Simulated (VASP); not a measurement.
# BaC2 (R-3m) in VASP: notebook, part 2 of 2

VASP 6.6.1.

### Step 4. Single point, PBE

The input, INCAR:

```
PREC     = Accurate       # precision mode
ENCUT    = 450            # plane-wave cutoff, eV
EDIFF    = 1E-6           # SCF threshold, eV
ISMEAR   = 0              # smearing method
SIGMA    = 0.02           # smearing width, eV
LREAL    = F              # projectors in reciprocal space
LASPH    = T              # aspherical terms in the spheres
NELM     = 100            # most SCF steps
ALGO     = Fast           # electronic algorithm
ISIF     = 2              # what is computed and relaxed
LWAVE    = F              # write WAVECAR
LCHARG   = T              # write CHGCAR
GGA      = PE             # functional
LELF     = T              # ELF
LVHAR    = T
```

The input, KPOINTS:

```
Automatic mesh
0
Gamma
  4 4 4
```

The input, POSCAR:

```
BaC2
1.0
    2.6188173636      1.5119749098      2.4859528344
   -2.6188173636      1.5119749098      2.4859528344
    0.0000000000     -3.0239498197      2.4859528344
Ba C
1 2
Direct
    0.0000000000      0.0000000000      0.0000000000
    0.4150630000      0.4150630000      0.4150630000
    0.5849370000      0.5849370000      0.5849370000
```

Potentials or basis: VASP PAW PBE potentials, release 64 (Ba_sv_GW, C_GW).

Command:

```
$ cat potpaw_PBE.64/Ba_sv_GW/POTCAR potpaw_PBE.64/C_GW/POTCAR > POTCAR
$ mpirun -np 1 vasp_std > vasp.out
```

OUTCAR:

```text
PREC = Accurate
   ENCUT = 450
   EDIFF = 1E-6
   ISMEAR = 0
   LREAL = F
   LASPH = T
   NELM = 100
   ISIF = 2
   GGA = PE

 ion  position               nearest neighbor table
   1  0.000  0.000  0.000-
   2  0.415  0.415  0.415-   3 1.27
   3  0.585  0.585  0.585-   2 1.27

  LATTYP: Found a trigonal (rhomboedric) cell.
 ALAT       =     3.9146179899
 COS(alpha) =     0.1049204311

  Lattice vectors:

 A1 = (   2.6188173636,   1.5119749098,   2.4859528344)
 A2 = (  -2.6188173636,   1.5119749098,   2.4859528344)
 A3 = (   0.0000000000,  -3.0239498197,   2.4859528344)

Analysis of symmetry for initial positions (statically):
=====================================================================
 Subroutine PRICEL returns:
 Original cell was already a primitive cell.

 Routine SETGRP: Setting up the symmetry group for a
 trigonal (rhombohedral) supercell.

 Subroutine GETGRP returns: Found 12 space group operations
 (whereof 12 operations were pure point group operations)
 out of a pool of 12 trial point group operations.

The static configuration has the point symmetry D_3d.

Analysis of symmetry for dynamics (positions and initial velocities):
=====================================================================
 Subroutine PRICEL returns:
 Original cell was already a primitive cell.

 Routine SETGRP: Setting up the symmetry group for a
 trigonal (rhombohedral) supercell.

 Subroutine GETGRP returns: Found 12 space group operations
 (whereof 12 operations were pure point group operations)
 out of a pool of 12 trial point group operations.

The dynamic configuration has the point symmetry D_3d.

 Subroutine INISYM returns: Found 12 space group operations
 (whereof 12 operations are pure point group operations),
 and found     1 'primitive' translations

----------------------------------------------------------------------------------------

                                     Primitive cell

  volume of cell :      59.0601

  direct lattice vectors                    reciprocal lattice vectors
     2.618817364  1.511974910  2.485952834     0.190925876  0.110231106  0.134086749
    -2.618817364  1.511974910  2.485952834    -0.190925876  0.110231106  0.134086749
     0.000000000 -3.023949820  2.485952834     0.000000000 -0.220462212  0.134086749

  length of vectors
     3.914617990  3.914617990  3.914617990     0.258036515  0.258036515  0.258036515

  position of ions in fractional coordinates (direct lattice)
     0.000000000  0.000000000  0.000000000
     0.415063000  0.415063000  0.415063000
     0.584937000  0.584937000  0.584937000

  ion indices of the primitive-cell ions
   primitive index   ion index
                 1           1
                 2           2
                 3           3

----------------------------------------------------------------------------------------

 KPOINTS: Automatic mesh

Automatic generation of k-mesh.
 Grid dimensions read from file:
 generate k-points for:    4    4    4

 Generating k-lattice:

  Cartesian coordinates                     Fractional coordinates (reciprocal lattice)
     0.047731469  0.027557777  0.033521687     0.250000000 -0.000000000  0.000000000
[... 31 lines left out ...]
   total plane-waves  NPLWV =  21952
   dimension x,y,z NGX =    28 NGY =   28 NGZ =   28
   dimension x,y,z NGXF=    56 NGYF=   56 NGZF=   56
   ions per type =               1   2
   NGX,Y,Z   is equivalent  to a cutoff of  11.89, 11.89, 11.89 a.u.
   NGXF,Y,Z  is equivalent  to a cutoff of  23.78, 23.78, 23.78 a.u.
 SYSTEM =  unknown system
   PREC   = accura    normal or accurate (medium, high low for compatibility)
   ISTART =      0    job   : 0-new  1-cont  2-samecut
   ICHARG =      2    charge: 1-file 2-atom 10-const
   ISPIN  =      1    spin polarized calculation?
   LNONCOLLINEAR =      F non collinear calculations
   LSORBIT =      F    spin-orbit coupling
   LASPH  =      T    aspherical Exc in radial PAW
   ENCUT  =  450.0 eV  33.07 Ry    5.75 a.u.   6.77  6.77  6.77*2*pi/ulx,y,z
   NELM   =    100;   NELMIN=  2; NELMDL= -5     # of ELM steps
   EDIFF  = 0.1E-05   stopping-criterion for ELM
   LREAL  =      F    real-space projection
   EDIFFG = 0.1E-04   stopping-criterion for IOM
   NSW    =      0    number of steps for IOM
   IBRION =     -1    ionic relax: 0-MD 1-quasi-New 2-CG
   NFREE  =      0    steps in history (QN), initial steepest desc. (CG)
   ISIF   =      2    stress and relaxation
   ISYM   =      2    0-nonsym 1-usesym 2-fastsym
   POTIM  = 0.5000    time-step for ionic-motion
   TEBEG  =    0.0;   TEEND  =   0.0 temperature during run
   PSTRESS=    0.0 pullay stress
   NELECT =      18.0000    total number of electrons
   NUPDOWN=      -1.0000    fix difference up-down
   EMIN   =  10.00;   EMAX   =-10.00  energy-range for DOS
   EFERMI =   0.00;   METHOD = LEGACY
   ISMEAR =     0;   SIGMA  =   0.02  broadening in eV -4-tet -1-fermi 0-gaus
   EFERMI_NEDOS =   21; number of points for ismear=-14 and -15
   IALGO  =     68    algorithm
   IMIX   =      4    mixing-type and parameters
     AMIX     =   0.40;   BMIX     =  1.00
     AMIX_MAG =   1.60;   BMIX_MAG =  1.00
  volume/ion in A,a.u.               =      19.69       132.85
  Fermi-wavevector in a.u.,A,eV,Ry     =   1.101711  2.081932 16.514305  1.213767
  Thomas-Fermi vector in A             =   2.238143
   LORBIT       =      0    0 simple, 1 ext, 2 COOP (PROOUT), +10 PAW based schemes
   GGA     = PE    functional components
   LHFCALC =     F    Hartree Fock is set to
   AEXX    =    0.0000 exact exchange contribution
   IVDW    =     0    specifies the selected vdW correction
   LEPSILON=     F    determine dielectric tensor
   LRPA    =     F    only Hartree local field effects (RPA)
 non-spin polarized calculation
 RMM-DIIS sequential band-by-band and
 Gauss-broadening in eV      SIGMA  =   0.02
  energy-cutoff  :      450.00
  volume of cell :       59.06
 maximum number of plane-waves:      1293
   NGX = 13   NGY = 13   NGZ = 13

 number of electron      18.0000002 magnetization

 Free energy of the ion-electron system (eV)
  ---------------------------------------------------
  ext. energy  EPLUGINS =         0.00000000
  ---------------------------------------------------
  free energy    TOTEN  =       -21.26871313 eV

  energy without entropy =      -21.26871313  energy(sigma->0) =      -21.26871313

 E-fermi :   3.6807     XC(G=0):  -9.5665

 val. band max:        3.5732572067   @ k =   0.5000   0.5000   0.5000
 cond. band min:       5.0510715444   @ k =   0.0000   0.0000   0.0000
 fundamental gap:      1.4778143376
 Fermi energy:         3.6806662667

 k-point     1 :       0.0000    0.0000    0.0000
  band No.  band energies     occupation
      1     -23.1038      2.00000
      2      -8.9781      2.00000
      3      -8.0076      2.00000
      4      -8.0076      2.00000
      5      -7.9005      2.00000
      6       1.0000      2.00000
      7       1.5527      2.00000
      8       2.7544      2.00000
      9       2.7544      2.00000
     10       5.0511      0.00000
     11       5.0511      0.00000
     12       8.8903      0.00000
     13       8.8904      0.00000
[... 178 lines left out ...]
  band No.  band energies     occupation
      1     -22.9011      2.00000
      2      -8.9029      2.00000
      3      -8.4477      2.00000
      4      -8.4477      2.00000
      5      -8.2818      2.00000
      6      -1.2010      2.00000
      7       0.6765      2.00000
      8       0.6765      2.00000
      9       3.5733      2.00000
     10       9.9839      0.00000
     11       9.9841      0.00000
     12      10.6104      0.00000
     13      10.6192      0.00000

------------------------ aborting loop because EDIFF is reached ----------------------------------------

  FORCE on cell =-STRESS in cart. coord.  units (eV):
  Direction    XX          YY          ZZ          XY          YZ          ZX
  --------------------------------------------------------------------------------------
  -------------------------------------------------------------------------------------
  Total       -0.4884731     -0.4884731     -0.5379314      0.0000000      0.0000000     -0.0000000
  in kB      -13.2512630    -13.2512630    -14.5929656      0.0000000      0.0000000     -0.0000000
  external PRESSURE =     -13.6984972 kB  Pullay stress =       0.0000000 kB

 VOLUME and BASIS-vectors are now :
 -----------------------------------------------------------------------------
  energy-cutoff  :      450.00
  volume of cell :       59.06
      direct lattice vectors                 reciprocal lattice vectors
     2.618817364  1.511974910  2.485952834     0.190925876  0.110231106  0.134086749
    -2.618817364  1.511974910  2.485952834    -0.190925876  0.110231106  0.134086749
     0.000000000 -3.023949820  2.485952834     0.000000000 -0.220462212  0.134086749

 POSITION                                       TOTAL-FORCE (eV/Angst)
 -----------------------------------------------------------------------------------
      0.00000      0.00000      0.00000         0.000000      0.000000     -0.000000
      0.00000     -0.00000      3.09548         0.000000     -0.000000      0.011702
      0.00000     -0.00000      4.36238         0.000000      0.000000     -0.011702
 -----------------------------------------------------------------------------------
    total drift:                               -0.000000      0.000000      0.000000

  FREE ENERGIE OF THE ION-ELECTRON SYSTEM (eV)
  ---------------------------------------------------
  free  energy   TOTEN  =       -21.2687131336 eV

  energy  without entropy=      -21.2687131336  energy(sigma->0) =      -21.26871313
```

Wall time 20 s (1 thread of AMD EPYC 7R43 (Zen 3), shared host); peak memory 0.12 GiB.

Results:

* Free energy: -21.2687 eV
* Largest force: 0.012 eV/Å
* Band gap on the k mesh: 1.48 eV, indirect (least direct gap 2.30 eV)

Forces on the atoms (eV/Å):
```
Ba   0.000  0.000  0.000
C    0.000  0.000  0.012
C    0.000  0.000 -0.012
```

Levels at points of the mesh, in eV from the valence-band top:
| k point | band 6 | band 7 | band 8 | band 9 | band 10 | band 11 | band 12 | band 13 |
| --- | --- | --- | --- | --- | --- | --- | --- | --- |
| (0.00, 0.00, 0.00) | -2.57 | -2.02 | -0.82 | -0.82 | 1.48 | 1.48 | 5.32 | 5.32 |
| (0.50, 0.00, 0.00) | -4.08 | -1.86 | -1.30 | -0.71 | 3.02 | 3.80 | 5.49 | 5.73 |
| (0.50, 0.50, 0.00) | -3.44 | -1.84 | -1.50 | -1.01 | 2.50 | 4.28 | 4.83 | 5.53 |
| (0.50, 0.50, 0.50) | -4.77 | -2.90 | -2.90 | 0.00 | 6.41 | 6.41 | 7.04 | 7.05 |

Caveat: the cutoff is under 1.25 times the usual one of these potentials, so pressure, stress and relaxed cells hold a basis-set (Pulay) error; spin-orbit coupling is left out, which moves the levels of the heavy elements.
